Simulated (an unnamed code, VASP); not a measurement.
# CaF2 (Fluorite) in two plane-wave programs, part 2 of 2

Aim: how closely do two programs agree when they are given the same cell, functional and k mesh?  The cell comes out of the VASP series on this material, whose earlier steps may have relaxed, scaled or displaced it; both programs get it as it stands.

VASP 6.6.1 and the unnamed code.

So far: Set-up; VASP: zone-centre phonons, LDA.

### 2. VASP: zone-centre phonons, LDA (continued)

Level of this step: LDA; plane waves and PAW (Ca_sv, F) (VASP).

Numbers of over 12 decimals in the logs are rounded to 6 here.

Parts of OUTCAR (step 2):

```text
ion  position               nearest neighbor table
   1  0.000  0.000  0.000-   3 2.31   3 2.31   3 2.31   2 2.31   3 2.31   2 2.31   2 2.31   2 2.31

  LATTYP: Found a face centered cubic cell.
 ALAT       =     5.3377632074

 Subroutine GETGRP returns: Found 48 space group operations
 (whereof 48 operations were pure point group operations)

The static configuration has the point symmetry O_h .

 Found     20 irreducible k-points:

   k-points           NKPTS =     20   k-points in BZ     NKDIM =     20   number of bands    NBANDS=     18

   dimension x,y,z NGX =    28 NGY =   28 NGZ =   28
   dimension x,y,z NGXF=    56 NGYF=   56 NGZF=   56

   ENCUT  =  520.0 eV  38.22 Ry    6.18 a.u.   7.02  7.02  7.02*2*pi/ulx,y,z

   NELECT =      24.0000    total number of electrons

 k-points in reciprocal lattice and weights: Automatic mesh
   0.00000000  0.00000000  0.00000000       0.003
   0.14285714  0.00000000  0.00000000       0.023
   0.28571429  0.00000000  0.00000000       0.023
   0.42857143  0.00000000  0.00000000       0.023
   0.14285714  0.14285714  0.00000000       0.017
   0.28571429  0.14285714  0.00000000       0.070
   0.42857143  0.14285714  0.00000000       0.070
  -0.42857143  0.14285714  0.00000000       0.070
  -0.28571429  0.14285714  0.00000000       0.070
[...]
-0.42857143  0.42857143  0.14285714       0.070
  -0.28571429  0.42857143  0.14285714       0.070

 average (electrostatic) potential at core
       1 -44.9625       2 -76.5059       3 -76.5059

  Total       -0.0153666     -0.0153666     -0.0153666      0.0000000     -0.0000000      0.0000000
  in kB       -0.6475458     -0.6475458     -0.6475458      0.0000000     -0.0000000      0.0000000
  external PRESSURE =      -0.6475458 kB  Pullay stress =       0.0000000 kB

  energy-cutoff  :      520.00
  volume of cell :       38.02
      direct lattice vectors                 reciprocal lattice vectors
     0.000000000  2.668881604  2.668881604    -0.187344391  0.187344391  0.187344391
     2.668881604  0.000000000  2.668881604     0.187344391 -0.187344391  0.187344391
     2.668881604  2.668881604  0.000000000     0.187344391  0.187344391 -0.187344391

 POSITION                                       TOTAL-FORCE (eV/Angst)
 -----------------------------------------------------------------------------------
      0.00000      0.00000      0.00000         0.000000     -0.000000      0.000000
      1.33444      1.33444      1.33444         0.000000      0.000000     -0.000000
      4.00332      4.00332      4.00332        -0.000000     -0.000000      0.000000
 -----------------------------------------------------------------------------------
    total drift:                                0.000000      0.000000      0.000000

 MACROSCOPIC STATIC DIELECTRIC TENSOR (including local field effects in DFT)
 ------------------------------------------------------
           2.358619     0.000000     0.000000
          -0.000000     2.358619     0.000000
          -0.000000    -0.000000     2.358619
 ------------------------------------------------------

 PIEZOELECTRIC TENSOR (including local field effects)  for field in x, y, z        (C/m^2)
          XX          YY          ZZ          XY          YZ          ZX
  --------------------------------------------------------------------------------
  x     0.00000     0.00000     0.00000     0.00000     0.00000     0.00000
  y     0.00000     0.00000     0.00000     0.00000     0.00000     0.00000
  z     0.00000     0.00000     0.00000     0.00000     0.00000     0.00000

 BORN EFFECTIVE CHARGES (including local field effects) (in |e|, cummulative output)
 ---------------------------------------------------------------------------------
 ion    1
    1     2.37692     0.00000     0.00000
    2     0.00000     2.37692     0.00000
    3     0.00000     0.00000     2.37692
 ion    2
    1    -1.18846     0.00000     0.00000
    2     0.00000    -1.18846     0.00000
    3     0.00000     0.00000    -1.18846
 ion    3
    1    -1.18846     0.00000     0.00000
    2     0.00000    -1.18846     0.00000
    3     0.00000     0.00000    -1.18846

 Eigenvectors and eigenvalues of the dynamical matrix
 ----------------------------------------------------

   1 f  =   10.171562 THz    63.909806 2PiTHz  339.286772 cm-1    42.066180 meV
             X         Y         Z           dx          dy          dz
      0.000000  0.000000  0.000000     0.000000   -0.000000   -0.000000
      1.334441  1.334441  1.334441     0.015243   -0.011038   -0.706856
      4.003322  4.003322  4.003322    -0.015243    0.011038    0.706856

   2 f  =   10.171562 THz    63.909806 2PiTHz  339.286772 cm-1    42.066180 meV
             X         Y         Z           dx          dy          dz
      0.000000  0.000000  0.000000     0.000000    0.000000    0.000000
      1.334441  1.334441  1.334441     0.695405    0.127448    0.013006
      4.003322  4.003322  4.003322    -0.695405   -0.127448   -0.013006

   3 f  =   10.171562 THz    63.909806 2PiTHz  339.286772 cm-1    42.066180 meV
             X         Y         Z           dx          dy          dz
      0.000000  0.000000  0.000000    -0.000000   -0.000000   -0.000000
      1.334441  1.334441  1.334441     0.127199   -0.695439    0.013602
      4.003322  4.003322  4.003322    -0.127199    0.695439   -0.013602

   4 f  =    8.452379 THz    53.107863 2PiTHz  281.941012 cm-1    34.956215 meV
             X         Y         Z           dx          dy          dz
      0.000000  0.000000  0.000000     0.565115   -0.409817   -0.003509
      1.334441  1.334441  1.334441    -0.409865    0.297230    0.002545
      4.003322  4.003322  4.003322    -0.409865    0.297230    0.002545

   5 f  =    8.452379 THz    53.107863 2PiTHz  281.941012 cm-1    34.956215 meV
             X         Y         Z           dx          dy          dz
      0.000000  0.000000  0.000000    -0.008439   -0.005660   -0.698007
      1.334441  1.334441  1.334441     0.006121    0.004105    0.506248
      4.003322  4.003322  4.003322     0.006121    0.004105    0.506248

   6 f  =    8.452379 THz    53.107863 2PiTHz  281.941012 cm-1    34.956215 meV
             X         Y         Z           dx          dy          dz
      0.000000  0.000000  0.000000     0.409745    0.565098   -0.009536
      1.334441  1.334441  1.334441    -0.297178   -0.409852    0.006917
      4.003322  4.003322  4.003322    -0.297178   -0.409852    0.006917

   7 f/i=    0.005504 THz     0.034581 2PiTHz    0.183583 cm-1     0.022761 meV
             X         Y         Z           dx          dy          dz
      0.000000  0.000000  0.000000     0.008422   -0.181353    0.692620
      1.334441  1.334441  1.334441     0.005806   -0.125023    0.477487
      4.003322  4.003322  4.003322     0.005806   -0.125023    0.477487

   8 f/i=    0.005504 THz     0.034581 2PiTHz    0.183583 cm-1     0.022761 meV
             X         Y         Z           dx          dy          dz
      0.000000  0.000000  0.000000     0.707173   -0.106137   -0.036389
      1.334441  1.334441  1.334441     0.487520   -0.073170   -0.025087
      4.003322  4.003322  4.003322     0.487520   -0.073170   -0.025087

   9 f/i=    0.005504 THz     0.034581 2PiTHz    0.183583 cm-1     0.022761 meV
             X         Y         Z           dx          dy          dz
      0.000000  0.000000  0.000000     0.111886    0.684492    0.177864
      1.334441  1.334441  1.334441     0.077133    0.471883    0.122618
      4.003322  4.003322  4.003322     0.077133    0.471883    0.122618

 MACROSCOPIC STATIC DIELECTRIC TENSOR IONIC CONTRIBUTION
 ------------------------------------------------------
           4.713896     0.000000     0.000000
           0.000000     4.713896     0.000000
           0.000000     0.000000     4.713896
 ------------------------------------------------------

 ELASTIC MODULI CONTR FROM IONIC RELAXATION (kBar)
 Direction    XX          YY          ZZ          XY          YZ          ZX
 --------------------------------------------------------------------------------
 XX          -0.0000     -0.0000     -0.0000      0.0000      0.0000      0.0000
 YY          -0.0000     -0.0000     -0.0000      0.0000      0.0000      0.0000
 ZZ          -0.0000     -0.0000     -0.0000      0.0000      0.0000      0.0000
 XY           0.0000      0.0000      0.0000   -134.2085     -0.0000     -0.0000
 YZ           0.0000      0.0000      0.0000      0.0000   -134.2085     -0.0000
 ZX           0.0000      0.0000      0.0000     -0.0000     -0.0000   -134.2085
 --------------------------------------------------------------------------------

 PIEZOELECTRIC TENSOR IONIC CONTR  for field in x, y, z        (C/m^2)
          XX          YY          ZZ          XY          YZ          ZX
  --------------------------------------------------------------------------------
  x    -0.00000    -0.00000     0.00000     0.00000    -0.00000     0.00000
  y     0.00000     0.00000     0.00000    -0.00000    -0.00000    -0.00000
  z    -0.00000     0.00000     0.00000     0.00000    -0.00000    -0.00000
```

### 3. The unnamed code: zone-centre phonons, LDA

The unnamed code runs on its default PAW (the set named soft_2) files.

The same cell, functional (in two slightly different forms) and mesh now go to the unnamed code, which takes its cutoff from its data sets.

Input file input.yaml:

```yaml
crystal:
  lattice:
    - [0.0, 2.6688816037, 2.6688816037]
    - [2.6688816037, 0.0, 2.6688816037]
    - [2.6688816037, 2.6688816037, 0.0]
  atoms:
    - { symbol: Ca, position: [0.0, 0.0, 0.0] }
    - { symbol: F, position: [0.25, 0.25, 0.25] }
    - { symbol: F, position: [0.75, 0.75, 0.75] }
hamiltonian:
  xc: lda
  pseudopotentials: { kind: paw }
kpoints:
  mp_grid: { grid: [7, 7, 7] }
scf:
  occupations: { method: fixed }
phonons:
  method: dfpt
  qpoints: [[0, 0, 0]]
  dielectric: true
  rigid_motions: translations
```

Started as:

```
> dft run input.yaml --threads 4 --pin off --max-ram 9216MiB --backend cpu --events-out ev --progress --plain --runs-dir out
```

What it wrote:

```text
Engine: dft, aarch64-unknown-linux-gnu
Pseudopotentials: kind: paw
Pseudopotential: Ca, paw, valence charge 10, recommended cutoff 420 eV (normal), Ca.paw
Pseudopotential: F, paw, valence charge 7, recommended cutoff 420 eV (normal), F.paw
Functional definition: SPW92
  exchange = slater_x
  correlation = pw_c
Crystal: 3 atoms, lattice volume = 38.021 Å³
Basis set: ecut = 420 eV, 725 PW (Γ), exchange–correlation on 54×54×54 points (8 copies of the dense FFT grid, shifted against one another)
Bands: 16, of which v1, the nominal top of the filled ones, is band 12 counted from 1 (11 counted from 0)
Symmetry: 48 space group operations
k-points: 64 of 343 (irreducible under 4 space group operations, time reversal used)
Non-local potential: Ca, projectors of the file, l = 0: 3, l = 1: 2, l = 2: 2
Non-local potential: F, projectors of the file, l = 0: 2, l = 1: 2, l = 2: 1
PAW form: soft (Blöchl's): semilocal exchange-correlation on the pseudo side does not see the compensation charge
PAW frozen core: Ca, regenerated for the run's functional, and the local potential with it (the file was generated under x = pbe(κ = 0.804, μ = 0.219515), c = pbe(β = 0.066725))
PAW frozen core: F, regenerated for the run's functional, and the local potential with it (the file was generated under x = pbe(κ = 0.804, μ = 0.219515), c = pbe(β = 0.066725))
PAW one-centre angular grid: Ca, 110 points (default); XC on 64 Gauss nodes
PAW one-centre angular grid: F, 110 points (default); XC on 64 Gauss nodes
Initial density: superposition of atomic densities (neutral atoms: chi_scale 0, normalization atom), corrected by the library's trained network
Initial wavefunctions: pseudopotential atomic-orbital guess
Functional: x = slater, c = lda
SCF iter   1: F=—  HF=-3366.688152 eV  |F-HF|=—  |Δ(HF+E_count)|=         —  Δρ=1.96e-2  dr2=1.03e-1  ethr=1.77e-3  ⟨swp⟩=4.2  Hψ=5166  notcnv=0  defer=77
preconditioner: auto → none  [insulator: Δε(μ)=7.101 eV  Ē_g=18.347 eV  n_scr=14 (ndim 8)  ℏωp=28.2 eV  f_vac=0.104  ε∞_Penn≈3.4]
SCF iter   2: F=—  HF=-3366.661617 eV  |F-HF|=—  |Δ(HF+E_count)|=   2.65e-2  Δρ=1.02e-2  dr2=1.85e-2  ethr=4.30e-4  ⟨swp⟩=2.0  Hψ=2318  notcnv=0  defer=119
SCF iter   3: F=—  HF=-3366.655628 eV  |F-HF|=—  |Δ(HF+E_count)|=   5.99e-3  Δρ=2.03e-3  dr2=7.97e-4  ethr=7.72e-5  ⟨swp⟩=2.0  Hψ=1619  notcnv=0  defer=119
SCF iter   4: F=—  HF=-3366.655387 eV  |F-HF|=—  |Δ(HF+E_count)|=   2.41e-4  Δρ=4.84e-4  dr2=2.44e-5  ethr=3.32e-6  ⟨swp⟩=2.4  Hψ=1627  notcnv=0  defer=123
SCF iter   5: F=—  HF=-3366.655377 eV  |F-HF|=—  |Δ(HF+E_count)|=   9.50e-6  Δρ=3.14e-5  dr2=1.31e-7  ethr=1.02e-7  ⟨swp⟩=2.7  Hψ=1747  notcnv=0  defer=37
SCF iter   6: F=—  HF=-3366.655379 eV  |F-HF|=—  |Δ(HF+E_count)|=   2.16e-6  Δρ=2.50e-6  dr2=1.77e-9  ethr=5.46e-10  ⟨swp⟩=2.1  Hψ=1771  notcnv=0
SCF iter   7: F=-3366.655379 eV  HF=-3366.655379 eV  |F-HF|=3.14e-11  |Δ(HF+E_count)|=  2.72e-10  Δρ=3.41e-7  dr2=3.46e-11  ethr=1.00e-12  ⟨swp⟩=7.6  Hψ=6330  notcnv=0
SCF 1 converged in 7 iterations: F = -3366.655379 eV  dr2 = 3.46e-11
  greatest PAW one-centre occupation: 0.996 electrons in one spin orbital (limit 2), on the Ca atom at site 0 (counted from 0), in its partial waves of l = 0
NSCF: frozen V_eff on 6 k-points
DFPT response loops at Γ: preconditioner auto → none (the input reference at scf.mixing.eps_inf says where Resta's filter doesn't serve); β = 0.50; Broyden in place of MSR1
SCF converged after 7 iterations
Free energy (F): -3366.655379 eV
Harris-Foulkes:  -3366.655379 eV  (|F-HF|=3.14e-11)
Internal energy: -3366.655379 eV  (E = F + TS)
E sigma→0 (E₀):  -3366.655379 eV
Fermi energy:    3.549975 eV
--- Per-component energies (eV) ---
  E_band       = -175.644605
  E_kinetic    = 691.563425
  E_local      = -1730.997765  (includes V_loc(G=0)·N_el)
  E_nonlocal   = 218.395745
  E_hartree    = 610.297877
  E_xc         = -293.423093
  E_vxc        = -374.855549  (∫ρ·V_xc dr)
  E_paw        = -1191.597669  (= ΣΔE_a)
  E_vpaw       = -200.350128  (= ΣTr[D̂ρ^β])
  E_aug_tail   = 0.004064  (compensation charges beyond the density's cutoff)
  E_ewald      = -1671.407632
  E_core_change = 0.509669  (= ΣΔE_core)
  E_smearing   = -0.000000  (= −TS)
  E_closure    = 0.000000  (closes the sum)
  Σ components = -3366.655379   (vs F -3366.655379, Δ=0.00e0)
--- Band table (eV; the first three rows and the last of 64) ---
  k-point 0: bands = [... 8 lower, 1.1944, 3.3147, 3.3147, 3.3147, 10.9248, 12.8844, 12.8844, 15.3336]
  k-point 1: bands = [... 8 lower, 1.3930, 3.0562, 3.2100, 3.2100, 11.4572, 12.9368, 12.9368, 15.1203]
  k-point 2: bands = [... 8 lower, 1.8261, 2.5690, 2.9638, 2.9638, 12.5316, 13.0493, 13.0493, 14.8268]
  k-point 63: bands = [... 8 lower, 2.2432, 2.3450, 2.7939, 3.3678, 12.2418, 13.2850, 13.8541, 14.2117]
--- Phonons (Γ-DFPT): 2 representative perturbations + reference, on 64 of 343 k-points (Σ response iterations 6) ---
  k mesh reduced under 4 symmetry operations, with k and −k counted as one. Each operation leaves every solved perturbation unchanged. A smaller set is not considered because the run solves the response to a homogeneous field
  ASR residual: 2.191e-4 → 0.000e0 eV/Å²; symmetrization residual: 2.564e-6 eV/Å²
  ASR residual per site (eV/Å²): 9.88e-5 2.19e-4 2.19e-4
  Γ frequencies (cm⁻¹): 0.00 0.00 0.00 272.79 272.79 272.79 335.28 335.28 335.28
  ε∞ (high-frequency dielectric tensor):
        2.364988    -0.000000     0.000000
        0.000000     2.364988     0.000000
       -0.000000     0.000000     2.364988
  ε⁰ (static dielectric tensor: ions relaxed, cell fixed):
        7.411303     0.000000    -0.000000
        0.000000     7.411303    -0.000000
       -0.000000    -0.000000     7.411303
  ε⁰ − ε∞ (ionic part):
        5.046315     0.000000    -0.000000
        0.000000     5.046315    -0.000000
       -0.000000    -0.000000     5.046315
  softest optical mode at Γ: 272.79 cm⁻¹; the repairs (sum rule, projections) moved no ω² at Γ by more than (1.86 cm⁻¹)²
  Born effective charges Z* (e; rows j = field, columns β = displacement):
    site 0:
         2.37896   -0.00000    0.00000
         0.00000    2.37896   -0.00000
         0.00000    0.00000    2.37896
    site 1:
        -1.18948    0.00000   -0.00000
         0.00000   -1.18948    0.00000
         0.00000   -0.00000   -1.18948
    site 2:
        -1.18948    0.00000   -0.00000
         0.00000   -1.18948    0.00000
         0.00000   -0.00000   -1.18948
  Z* charge neutrality: 1.116e-5 e pre-enforcement
  k-mesh period / interband length: 26.4 Å / 0.87 Å = 30.40 at k = (0.0000, 0.0000, 0.0000), direct gap 7.610 eV — 14 or more, which is no proof of convergence
  optical modes at Γ without the LO–TO term, one row a degenerate level:
      ω (cm⁻¹)  modes    IR ((D/Å)²/amu)
        272.79      3            20.0823
        335.28      3             0.0000
  optical modes at Γ + LO–TO along q̂ = [1.0000, 0.0000, 0.0000]:
      ω (cm⁻¹)  modes    IR ((D/Å)²/amu)
        272.79      2            13.3882
        335.28      3             0.0000
        482.91      1             6.6941
  optical modes at Γ + LO–TO along q̂ = [0.0000, 1.0000, 0.0000]:
      ω (cm⁻¹)  modes    IR ((D/Å)²/amu)
        272.79      2            13.3882
        335.28      3             0.0000
        482.91      1             6.6941
  optical modes at Γ + LO–TO along q̂ = [0.0000, 0.0000, 1.0000]:
      ω (cm⁻¹)  modes    IR ((D/Å)²/amu)
        272.79      2            13.3882
        335.28      3             0.0000
        482.91      1             6.6941
--- Phonons (arbitrary-q DFPT): 1 explicit q-point ---
  q = [0, 0, 0] (of the zone-centre solve; hermiticity 8.35e-7, symmetrization 6.27e-8): -0.00 0.00 0.00 272.79 272.79 272.79 335.28 335.28 335.28
  sum rule: each row above includes the acoustic sum rule's correction from the zone centre's row sums; it moved no ω² by more than (1.77 cm⁻¹)²
```

The job ended after 5.7 s (4 threads of Arm Neoverse V1, shared host; peak memory 0.43 GiB).

### 4. Differences

Known differences besides the PAW data sets themselves: the two LDA forms differ slightly; the cutoff is 420 eV in the unnamed code and 520 eV in VASP; the unnamed code makes its cores anew for this functional, VASP keeps those of its LDA data sets. Total energies have different zeros and are not compared.

The two programs side by side:

```csv
quantity,unnamed code,VASP,difference
ε∞ xx,2.37,2.36,+0.27 %
ε∞ yy,2.37,2.36,+0.27 %
ε∞ zz,2.37,2.36,+0.27 %
Born charge of Ca1 (mean of the diagonal) (e),2.38,2.38,0.00
Born charge of F2 (mean of the diagonal) (e),-1.19,-1.19,0.00
mode 4 to 6 (cm⁻¹),272.8,281.9,-3.25 %
mode 7 to 9 (cm⁻¹),335.3,339.3,-1.18 %
```

### 5. Outcome

| Item | Value |
| --- | --- |
| difference in mode 4 to 6 (zone-centre phonons, LDA) | -3.2 % |

The difference in mode 4 to 6 is -3.2 % (zone-centre phonons, LDA), beyond the 3 % picked in this series as the mark of a large difference. Differences of this kind measure data sets and numerical settings, not the functional's error against experiment.

[Lines on the potential files, build, host, timing and source positions are cut from VASP's logs without a mark.]

[Logs are printed without paths, hosts, clocks, repeated set-up lines and the standing remarks that a program may print on its own settings, such as how far it seeks lower states.]

[Hosts, paths, dates, database ids (printed as entryN), source tags and the programs' standing remarks are cut or masked in the printed files.]
